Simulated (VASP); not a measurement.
# ReOs (P-6m2) in VASP: further runs

Runs on ReOs. Level: r2SCAN. Tasks: single point, relaxation of cell and atoms.

All numbers are computed with VASP 6.6.1; they aren't measurements. Logs are shortened: lines on timing, memory, paths and dates and some standing lists are left out, and cuts for length are marked.

### Step 1. The cell of the first run

It takes space group P-6m2 (No. 187, hexagonal). The conventional cell has a = 2.753 Å, b = 2.753 Å, c = 4.364 Å, α = 90.00°, β = 90.00°, γ = 120.00°. Re (site symmetry -6m2) has 6 Os at 2.70 Å and 6 Re at 2.75 Å within 3.6 Å. Os (site symmetry -6m2) has 6 Re at 2.70 Å and 6 Os at 2.75 Å within 3.6 Å.

### Step 2. Single point, r2SCAN

Contents of POSCAR:

```
ReOs
1.0
    2.7532238579      0.0000000000      0.0000000000
   -1.3766119290      2.3843618033      0.0000000000
    0.0000000000      0.0000000000      4.3642657426
Re Os
1 1
Direct
    0.6666666667      0.3333333333      0.5000000000
    0.0000000000      0.0000000000      0.0000000000
```

Contents of INCAR.step1:

```
  ALGO = Normal
  EDIFF = 1E-4
  ENCUT = 520
  GGA = PE
  ISMEAR = 0
  LASPH = T
  LCHARG = F
  LREAL = F
  LWAVE = T
  NBANDS = 14
  NELM = 100
  PREC = Accurate
  SIGMA = 0.1
```

Contents of INCAR.step2:

```
  ALGO = Normal
  EDIFF = 1E-6
  ENCUT = 520
  ISIF = 2
  ISMEAR = 0
  ISTART = 1
  LASPH = T
  LCHARG = F
  LMIXTAU = T
  LREAL = F
  LWAVE = F
  METAGGA = R2SCAN
  NBANDS = 14
  NELM = 100
  PREC = Accurate
  SIGMA = 0.1
```

Contents of KPOINTS:

```
k-points
0
Gamma
  18 18 10
```

Potentials or basis: VASP PAW PBE potentials, release 64 (Re, Os).

Run with:

```console
$ cat potpaw_PBE.64/Re/POTCAR potpaw_PBE.64/Os/POTCAR > POTCAR
$ cp INCAR.step1 INCAR
$ mpirun -np 1 vasp_std > vasp.out
$ cp INCAR.step2 INCAR
$ mpirun -np 1 vasp_std > vasp.out
```

OUTCAR:

```text
EDIFF = 1E-6
   ENCUT = 520
   ISIF = 2
   ISMEAR = 0
   ISTART = 1
   LASPH = T
   LREAL = F
   METAGGA = R2SCAN
   NELM = 100
   PREC = Accurate

 ion  position               nearest neighbor table
   1  0.667  0.333  0.500-   2 2.70   2 2.70   2 2.70   2 2.70   2 2.70   2 2.70
   2  0.000  0.000  0.000-   1 2.70   1 2.70   1 2.70   1 2.70   1 2.70   1 2.70

  LATTYP: Found a hexagonal cell.
 ALAT       =     2.7532238579
 C/A-ratio  =     1.5851474373

  Lattice vectors:

 A1 = (   2.7532238579,   0.0000000000,   0.0000000000)
 A2 = (  -1.3766119290,   2.3843618033,   0.0000000000)
 A3 = (   0.0000000000,   0.0000000000,   4.3642657426)

Analysis of symmetry for initial positions (statically):
=====================================================================
 Subroutine PRICEL returns:
 Original cell was already a primitive cell.

 Routine SETGRP: Setting up the symmetry group for a
 hexagonal supercell.

 Subroutine GETGRP returns: Found 12 space group operations
 (whereof 12 operations were pure point group operations)
 out of a pool of 24 trial point group operations.

The static configuration has the point symmetry D_3h.

Analysis of symmetry for dynamics (positions and initial velocities):
=====================================================================
 Subroutine PRICEL returns:
 Original cell was already a primitive cell.

 Routine SETGRP: Setting up the symmetry group for a
 hexagonal supercell.

 Subroutine GETGRP returns: Found 12 space group operations
 (whereof 12 operations were pure point group operations)
 out of a pool of 24 trial point group operations.

The dynamic configuration has the point symmetry D_3h.

 Subroutine INISYM returns: Found 12 space group operations
 (whereof 12 operations are pure point group operations),
 and found     1 'primitive' translations

----------------------------------------------------------------------------------------

                                     Primitive cell

  volume of cell :      28.6500

  direct lattice vectors                    reciprocal lattice vectors
     2.753223858  0.000000000  0.000000000     0.363210568  0.209699719  0.000000000
    -1.376611929  2.384361803  0.000000000     0.000000000  0.419399438  0.000000000
     0.000000000  0.000000000  4.364265743     0.000000000  0.000000000  0.229133618

  length of vectors
     2.753223858  2.753223858  4.364265743     0.419399438  0.419399438  0.229133618

  position of ions in fractional coordinates (direct lattice)
[... 89 lines left out ...]
   PSTRESS=    0.0 pullay stress
   NELECT =      15.0000    total number of electrons
   NUPDOWN=      -1.0000    fix difference up-down
   EMIN   =  10.00;   EMAX   =-10.00  energy-range for DOS
   EFERMI =   0.00;   METHOD = LEGACY
   ISMEAR =     0;   SIGMA  =   0.10  broadening in eV -4-tet -1-fermi 0-gaus
   EFERMI_NEDOS =   21; number of points for ismear=-14 and -15
   IALGO  =     38    algorithm
   IMIX   =      4    mixing-type and parameters
     AMIX     =   0.40;   BMIX     =  1.00
     AMIX_MAG =   1.60;   BMIX_MAG =  1.00
  volume/ion in A,a.u.               =      14.33        96.67
  Fermi-wavevector in a.u.,A,eV,Ry     =   1.319462  2.493422 23.687479  1.740981
  Thomas-Fermi vector in A             =   2.449359
   LORBIT       =      0    0 simple, 1 ext, 2 COOP (PROOUT), +10 PAW based schemes
   METAGGA = R2SCAN    functional components
   LHFCALC =     F    Hartree Fock is set to
   AEXX    =    0.0000 exact exchange contribution
   IVDW    =     0    specifies the selected vdW correction
   LEPSILON=     F    determine dielectric tensor
   LRPA    =     F    only Hartree local field effects (RPA)
 non-spin polarized calculation
 Gauss-broadening in eV      SIGMA  =   0.10
  energy-cutoff  :      520.00
  volume of cell :       28.65
 maximum number of plane-waves:       788
   NGX = 11   NGY = 11   NGZ = 17

 number of electron      15.0000000 magnetization

 Free energy of the ion-electron system (eV)
  ---------------------------------------------------
  ext. energy  EPLUGINS =         0.00000000
  ---------------------------------------------------
  free energy    TOTEN  =      -105.63755620 eV

  energy without entropy =     -105.62979335  energy(sigma->0) =     -105.63367477

 E-fermi :   8.4257     XC(G=0): -15.1995

 val. band max:        8.4143456343   @ k =   0.2778   0.0000   0.2000
 cond. band min:       8.4271461254   @ k =   0.2778   0.0000   0.1000
 fundamental gap:      0.0128004910
 Fermi energy:         8.4256591071

 k-point     1 :       0.0000    0.0000    0.0000
  band No.  band energies     occupation
      1      -2.4170      2.00000
      2       0.9433      2.00000
      3       5.8730      2.00000
      4       5.8730      2.00000
      5       6.2956      2.00000
      6       7.1372      2.00000
      7       7.1372      2.00000
      8       7.5740      2.00000
      9       7.5740      2.00000
     10       8.8607      0.00000
     11      11.2249      0.00000
     12      11.2249      0.00000
     13      18.6767      0.00000
     14      23.2367      0.00000
[... 377 lines left out ...]
      1       1.9026      2.00000
      2       2.1707      2.00000
      3       2.4555      2.00000
      4       5.3695      2.00000
      5       5.4019      2.00000
      6       6.4407      2.00000
      7       7.1856      2.00000
      8      10.7546      0.00000
      9      11.5774      0.00000
     10      11.9932      0.00000
     11      13.4917      0.00000
     12      16.4900      0.00000
     13      18.8778      0.00000
     14      19.9048      0.00000

 [... further k-points ...]

------------------------ aborting loop because EDIFF is reached ----------------------------------------

  FORCE on cell =-STRESS in cart. coord.  units (eV):
  Direction    XX          YY          ZZ          XY          YZ          ZX
  --------------------------------------------------------------------------------------
  -------------------------------------------------------------------------------------
  Total        0.0798025      0.0798025      0.0737880     -0.0000000      0.0000000     -0.0000000
  in kB        4.4627463      4.4627463      4.1264036     -0.0000000      0.0000000     -0.0000000
  external PRESSURE =       4.3506321 kB  Pullay stress =       0.0000000 kB

 VOLUME and BASIS-vectors are now :
 -----------------------------------------------------------------------------
  energy-cutoff  :      520.00
  volume of cell :       28.65
      direct lattice vectors                 reciprocal lattice vectors
     2.753223858  0.000000000  0.000000000     0.363210568  0.209699719  0.000000000
    -1.376611929  2.384361803  0.000000000     0.000000000  0.419399438  0.000000000
     0.000000000  0.000000000  4.364265743     0.000000000  0.000000000  0.229133618

 POSITION                                       TOTAL-FORCE (eV/Angst)
 -----------------------------------------------------------------------------------
      1.37661      0.79479      2.18213         0.000000      0.000000      0.000000
      0.00000      0.00000      0.00000         0.000000     -0.000000      0.000000
 -----------------------------------------------------------------------------------
    total drift:                                0.000000     -0.000000      0.000000

  FREE ENERGIE OF THE ION-ELECTRON SYSTEM (eV)
  ---------------------------------------------------
  free  energy   TOTEN  =      -105.6375561967 eV

  energy  without entropy=     -105.6297933467  energy(sigma->0) =     -105.63367477
```

OUTCAR.step1:

```text
EDIFF = 1E-4
   ENCUT = 520
   GGA = PE
   ISMEAR = 0
   LASPH = T
[... 629 lines left out ...]
 -----------------------------------------------------------------------------------
      1.37661      0.79479      2.18213        -0.000000      0.000000      0.000000
      0.00000      0.00000      0.00000         0.000000     -0.000000      0.000000
 -----------------------------------------------------------------------------------
    total drift:                               -0.000000      0.000000      0.000000

  FREE ENERGIE OF THE ION-ELECTRON SYSTEM (eV)
  ---------------------------------------------------
  free  energy   TOTEN  =       -23.8333562987 eV

  energy  without entropy=      -23.8251108645  energy(sigma->0) =      -23.82923358
```

Run time: 2.9 min. Hardware: 1 thread of AMD EPYC 9R45 (Zen 5), shared host; peak memory 0.2 GiB.

Results:

```
Free energy : -105.6376 eV
Pressure    : 0.4 GPa
```

Caveat: the PAW data sets were made with another functional, which shifts forces and pressure a little; spin-orbit coupling is left out, which moves the levels of the heavy elements.

### Step 3. Relaxation of cell and atoms, r2SCAN

This run uses another cell than the first one, of 14.43 Å³/atom, 1.007 times its volume.

Contents of POSCAR:

```
ReOs
1.0
    2.7573303527      0.0000000000      0.0000000000
   -1.3786651764      2.3879181321      0.0000000000
    0.0000000000      0.0000000000      4.3824281800
Re Os
1 1
Direct
    0.6666666700      0.3333333300      0.5000000000
    0.0000000000      0.0000000000      0.0000000000
```

Contents of INCAR.step1:

```
PREC = Accurate
ENCUT = 600
ISMEAR = 0
SIGMA = 0.1
LREAL = False
LASPH = True
NELM = 100
GGA = PE
ALGO = Normal
EDIFF = 1E-4
LWAVE = True
LCHARG = False
```

Contents of INCAR.step2:

```
PREC = Accurate
ENCUT = 600
EDIFF = 1E-7
ISMEAR = 0
SIGMA = 0.1
LREAL = False
LASPH = True
NELM = 100
ALGO = Normal
ISIF = 3
LWAVE = False
LCHARG = False
METAGGA = R2SCAN
LMIXTAU = True
IBRION = 2
NSW = 100
EDIFFG = -0.005
ISTART = 1
```

Contents of KPOINTS:

```
Automatic mesh
0
Gamma
  18 18 10
```

Potentials or basis: VASP PAW PBE potentials, release 64 (Re, Os).

Run with:

```console
$ cat potpaw_PBE.64/Re/POTCAR potpaw_PBE.64/Os/POTCAR > POTCAR
$ cp INCAR.step1 INCAR
$ mpirun -np 1 vasp_std > vasp.out
$ cp INCAR.step2 INCAR
$ mpirun -np 1 vasp_std > vasp.out
```

It took 17 min on 1 thread of AMD EPYC 9R45 (Zen 5), shared host; peak memory 0.24 GiB.

It converged, with:

```yaml
Free_energy: -105.6388 eV
Relaxed_volume: 14.34 Å³/atom
Relaxed_cell: a = 2.755 Å, b = 2.755 Å, c = 4.366 Å, α = 90.00°, β = 90.00°, γ = 120.00°
Space_group_after_relaxing_to_0.05_Å: P-6m2 (No. 187)
Energy_gained_by_relaxing: 0.8 meV/atom
Ionic_steps: 5
Pressure_after_relaxing: 0.0 GPa
```

The path:
| step | energy change (eV) | largest force (eV/Å) | pressure (GPa) | volume (Å³) |
| --- | --- | --- | --- | --- |
| 1 | 0.0000 | 0.0000 | -2.44 | 28.86 |
| 2 | 0.0255 | 0.0000 | 11.74 | 27.95 |
| 3 | -0.0015 | 0.0000 | 0.10 | 28.68 |
| 4 | -0.0015 | 0.0000 | -0.11 | 28.70 |
| 5 | -0.0016 | 0.0000 | 0.00 | 28.69 |

Final structure:
```yaml
crystal:
  lattice:
    - [2.75453, 0.00000, 0.00000]
    - [-1.37727, 2.38550, 0.00000]
    - [0.00000, 0.00000, 4.36599]
  atoms:
    - { symbol: Re, position: [0.66667, 0.33333, 0.50000] }
    - { symbol: Os, position: [0.00000, 0.00000, 0.00000] }
```

Levels at points of the mesh, in eV from the Fermi level:
| k point | band 5 | band 6 | band 7 | band 8 | band 9 | band 10 |
| --- | --- | --- | --- | --- | --- | --- |
| (0.00, 0.00, 0.00) | -2.12 | -1.29 | -1.29 | -0.85 | -0.85 | 0.43 |
| (0.50, 0.00, 0.00) | -2.45 | -1.96 | -1.17 | 2.56 | 3.81 | 4.22 |
| (0.00, 0.00, 0.50) | -2.85 | -2.73 | -2.34 | -2.34 | 1.45 | 1.45 |
| (0.50, 0.00, 0.50) | -0.91 | 0.09 | 0.19 | 0.66 | 2.69 | 3.95 |

Caveat: the PAW data sets were made with another functional, which shifts forces and pressure a little; spin-orbit coupling is left out, which moves the levels of the heavy elements.

### Step 4. Single point, r2SCAN

This run uses another cell than the first one, of 14.43 Å³/atom, 1.007 times its volume.

POSCAR is that of step 3.

Contents of INCAR.step1:

```
ALGO = Normal ; EDIFF = 1E-4
ENCUT = 520 ; GGA = PE
ISMEAR = 0 ; LASPH = T
LCHARG = F ; LREAL = F
LWAVE = T ; NBANDS = 14
NELM = 100 ; PREC = Accurate
SIGMA = 0.1
```

Contents of INCAR.step2:

```
ALGO = Normal ; EDIFF = 1E-6
ENCUT = 520 ; ISIF = 2
ISMEAR = 0 ; ISTART = 1
LASPH = T ; LCHARG = F
LMIXTAU = T ; LREAL = F
LWAVE = F ; METAGGA = R2SCAN
NBANDS = 14 ; NELM = 100
PREC = Accurate ; SIGMA = 0.1
```

Contents of KPOINTS:

```
k-points
0
Gamma
  9 9 4
```

Run with:

```console
$ cat potpaw_PBE.64/Re/POTCAR potpaw_PBE.64/Os/POTCAR > POTCAR
$ cp INCAR.step1 INCAR
$ mpirun -np 1 vasp_std > vasp.out
$ cp INCAR.step2 INCAR
$ mpirun -np 1 vasp_std > vasp.out
```

Run time: 52 s. Hardware: 1 thread of AMD EPYC 9R45 (Zen 5), shared host; peak memory 0.14 GiB.

Results (log left out):

```yaml
Free_energy: -105.6488 eV
Pressure: -3.0 GPa
```

Stress tensor (GPa, compression positive):
```
-2.77  0.00  0.00
 0.00 -2.77  0.00
 0.00  0.00 -3.33
```

Levels at points of the mesh, in eV from the Fermi level:
```tsv
k point	band 5	band 6	band 7	band 8	band 9	band 10	band 11	band 12
(0.00, 0.00, 0.00)	-2.21	-1.36	-1.36	-0.89	-0.89	0.32	2.70	2.70
(0.00, 0.00, 0.50)	-2.88	-2.79	-2.38	-2.38	1.36	1.36	2.23	2.23
```

Caveat: the PAW data sets were made with another functional, which shifts forces and pressure a little; spin-orbit coupling is left out, which moves the levels of the heavy elements.

### Step 5. Summary

| task | cell | k mesh | cutoff (eV) | gap on the mesh (eV) | pressure (GPa) |
| --- | --- | --- | --- | --- | --- |
| single point | a = 2.753, b = 2.753, c = 4.364 Å, angles 90.0, 90.0, 120.0°, 2 atoms | 18 × 18 × 10 | 520 | none | 0.4 |
| relaxation of cell and atoms | relaxed from a = 2.757, b = 2.757, c = 4.382 Å, angles 90.0, 90.0, 120.0°, 2 atoms | 18 × 18 × 10 | 600 | none | 0.0 |
| single point | a = 2.757, b = 2.757, c = 4.382 Å, angles 90.0, 90.0, 120.0°, 2 atoms | 9 × 9 × 4 | 520 | none | -3.0 |

Alike in all rows: level r2SCAN; potentials or basis VASP PAW PBE potentials, release 64 (Re, Os); no spin polarisation; smearing gaussian 0.1 eV.

Caveats: the PAW data sets were made with another functional, which shifts forces and pressure a little; spin-orbit coupling is left out, which moves the levels of the heavy elements.

Absolute energies hang on the potentials; compare differences alone.
